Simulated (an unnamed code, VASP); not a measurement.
## Cross-check of Be31C16 (V_Be hop (2.2 A)) between VASP and the unnamed code

Wanted: the spread between two codes on one cell, functional and k mesh. The cell is taken from a series of runs on this material, whose earlier steps may have relaxed, scaled, displaced or heated it; both programs get it as it stands.

Method: plane waves, with VASP 6.6.1 beside it; HSE06, in the unnamed code.

In doubt: a hybrid run on one k-point (step 3), which bears on gaps, levels and energies.

## 1. The starting structure

The cell holds 47 atoms: 31 Be and 16 C. Cell: a = 7.497 Å, b = 7.497 Å, c = 7.497 Å, α = 109.5°, β = 109.5°, γ = 109.5°. It derives from Be2C (Be2C (Fm-3m)). Nearest the centre at fractional (0.250, 0.625, 0.625): Be23 at 0.00 Å, C43 at 1.65 Å, C34 at 1.66 Å, Be27 at 2.35 Å, Be26 at 2.35 Å, Be8 at 2.35 Å, Be11 at 2.36 Å, Be18 at 2.36 Å. The cell carries charge −2.

## 2. VASP: single point, HSE06

With cell and atoms fixed, the geometry can't cause a difference; cores, projectors, grids and the points listed under the comparison can.

Lines of VASP's logs that name or quote its potential files are left out.

The run reads the wave functions of an earlier VASP run, which isn't shown here.

File INCAR:

```
SYSTEM = Be31C16
PREC = Accurate
ENCUT = 520
EDIFF = 1E-06
NELM = 100
ISMEAR = 0
SIGMA = 0.01
LREAL = Auto
ALGO = Normal
LHFCALC = .TRUE.
AEXX = 0.25
GGA = PE
HFSCREEN = 0.208
LASPH = .TRUE.
NELECT = 128
NBANDS = 96
PRECFOCK = Fast
LORBIT = 11
LWAVE = .FALSE.
LCHARG = .FALSE.
ISIF = 2
```

File POSCAR:

```
Be31C16
1.0
   -4.3283941192      4.3283941192      4.3283941192
    4.3283941192     -4.3283941192      4.3283941192
    4.3283941192      4.3283941192     -4.3283941192
Be C
31 16
Direct
    0.0039399510      0.0013958969      0.2537076757
    0.0039410355      0.2536097555      0.0014893100
    0.0073994809      0.5109271341      0.7504295734
    0.0073919514      0.7503264545      0.5110117014
    0.2495952870      0.9881019642      0.9881922290
    0.2495951454      0.2503548053      0.7466681149
    0.2495922133      0.7465717327      0.2504461569
    0.4917970739      0.9925326428      0.7532179977
    0.4952559416      0.2470515018      0.4993632786
    0.4952553514      0.4992739555      0.2471516111
    0.4917946266      0.7531277811      0.9926213684
    0.7495970554      0.0000891971      0.5001806698
    0.7453806545      0.2479838682      0.2480789475
    0.7495897837      0.5000887589      0.0001746244
    0.7538062996      0.7521971155      0.7522906379
    0.0039330570      0.0030010334      0.7508769566
    0.0073971233      0.2575329685      0.4970377355
    0.0073824693      0.4969296667      0.2576077491
    0.0039376096      0.7507923671      0.0031013591
    0.2495967864      0.9997121521      0.5035840587
    0.2495991559      0.2619429541      0.2620392330
    0.2495998593      0.5034928572      0.9998103512
    0.2495914578      0.6250343391      0.6251161331
    0.4952530644      0.9964463978      0.2487561129
    0.4952555536      0.2486701679      0.9965438181
    0.4917876599      0.4997258244      0.7392235991
    0.4917996744      0.7391439284      0.4998244651
    0.7538068290      0.0020619192      0.0021564509
    0.7495973082      0.2499664504      0.7500591870
    0.7453864019      0.4978513553      0.4979486916
    0.7495920203      0.7499659887      0.2500541207
    0.0009088125      0.0006894551      0.0007780872
    0.0003885852      0.2524675886      0.7484702418
    0.9791806569      0.4898253722      0.4899142475
    0.0003895795      0.7483938240      0.2525602967
    0.2495920917      0.0091363539      0.7491920739
    0.2495917123      0.2409219107      0.5010512326
    0.2495927174      0.5009559472      0.2410019723
    0.2495911729      0.7491031850      0.0092374596
    0.4987943601      0.9975932283      0.5017667060
    0.4982732425      0.2493711460      0.2494629704
    0.4987940739      0.5016664448      0.9976775552
    0.5200024438      0.7602362305      0.7603241279
    0.7495820197      0.0009680145      0.2491655340
    0.7495973106      0.2490921416      0.0010726009
    0.7495937678      0.5009750262      0.7491726638
    0.7495911001      0.7490883102      0.5010684447
```

File KPOINTS:

```
Automatic mesh
0
Gamma
1 1 1
0 0 0
```

Potentials, in the order of the species: Be and C (PBE family, release 64).

Command:

```sh
export OMP_NUM_THREADS=3
mpirun -np 1 vasp_gam
```

Numbers of over 12 decimals in the logs are rounded to 6 here.

What it wrote:

```text
[banner, memory and clock lines left out]
running    1 mpi-ranks, on    1 nodes
[...]
Offloading initialized ...    1 GPUs detected
[...]
LDA part: xc-table for (Slater+PW92), standard interpolation
 found WAVECAR, reading the header
 POSCAR, INCAR and KPOINTS ok, starting setup
[...]
reading WAVECAR
 the WAVECAR file was read successfully
 initial charge from wavefunction
 entering main loop
       N       E                     dE             d eps       ncg     rms          rms(c)
DAV:   1    -0.281751794013E+03   -0.28175E+03   -0.33585E+00   208   0.760E+00    0.177E+00
DAV:   2    -0.281772771434E+03   -0.20977E-01   -0.58337E-02   240   0.819E-01    0.132E+00
DAV:   3    -0.281767306273E+03    0.54652E-02   -0.19766E-03   232   0.153E-01    0.748E-01
DAV:   4    -0.281765253687E+03    0.20526E-02   -0.70211E-04   232   0.964E-02    0.425E-01
[...]
DAV:   9    -0.281764290469E+03    0.58842E-05   -0.22021E-06   160   0.626E-03    0.239E-02
DAV:  10    -0.281764289180E+03    0.12890E-05   -0.11741E-06   144   0.444E-03    0.130E-02
DAV:  11    -0.281764289226E+03   -0.45979E-07   -0.31430E-07   144   0.256E-03
   1 F= -.28176429E+03 E0= -.28176429E+03  d E =-.102081E-15
```

From OUTCAR (step 2):

```text
  Total       13.1503192     12.6380682     12.6384027     -0.0403322     -1.8704490     -0.0442808
  in kB       64.9540881     62.4238991     62.4255511     -0.1992150     -9.2388107     -0.2187184
  external PRESSURE =      63.2678461 kB  Pullay stress =       0.0000000 kB

 POSITION                                       TOTAL-FORCE (eV/Angst)
 -----------------------------------------------------------------------------------
      1.08714      1.10916     -1.07505        -0.020519      0.019873      0.018746
      1.08711     -1.07422      1.10834        -0.020674      0.018389      0.020317
      5.42762      1.06869     -1.00463         0.035195     -0.014427     -0.053021
      5.42757     -1.00385      1.06784         0.035704     -0.053281     -0.013878
      7.47383      1.08074      1.07996        -0.065784     -0.000266     -0.000502
      3.23516      3.22859     -1.06789        -0.027140      0.007451     -0.008058
      3.23515     -1.06709      3.22776        -0.026761     -0.008067      0.007801
      5.42761      1.09284      3.16454         0.035630      0.013620      0.052833
      1.08711      3.23577      1.05156        -0.020482     -0.019428     -0.020818
      1.08716      1.05238      3.23495        -0.020985     -0.020833     -0.019149
      5.42761      3.16530      1.09206         0.035218      0.052592      0.013447
     -1.07919      5.40914      1.07996         0.026511     -0.000405     -0.000093
     -1.07915      3.22671      3.22589         0.026400      0.008576      0.008844
     -1.07918      1.08069      5.40835         0.026498      0.000034      0.000072
[...]
-----------------------------------------------------------------------------------
    total drift:                               -0.037610      0.013549      0.010813

  FREE ENERGIE OF THE ION-ELECTRON SYSTEM (eV)
  ---------------------------------------------------
  free  energy   TOTEN  =      -281.7642892258 eV

  energy  without entropy=     -281.7642892258  energy(sigma->0) =     -281.76428923

[... 3 further parts left out ...]
[key lines of the parts left out:]
E-fermi :   7.1774
```

The run ends at a pressure of 6.33 GPa, with forces up to 0.11 eV/Å.

(Part 1 of 2 ends here.)

[Lines on the potential files, build, host, timing and source positions are cut from VASP's logs without a mark.]

[Logs are printed without paths, hosts, clocks, repeated set-up lines and the standing remarks that a program may print on its own settings, such as how far it seeks lower states.]

[Hosts, paths, dates, database ids (printed as entryN), source tags and the programs' standing remarks are cut or masked in the printed files.]

[VASP runs that did not converge can be left out without a line of their own.]
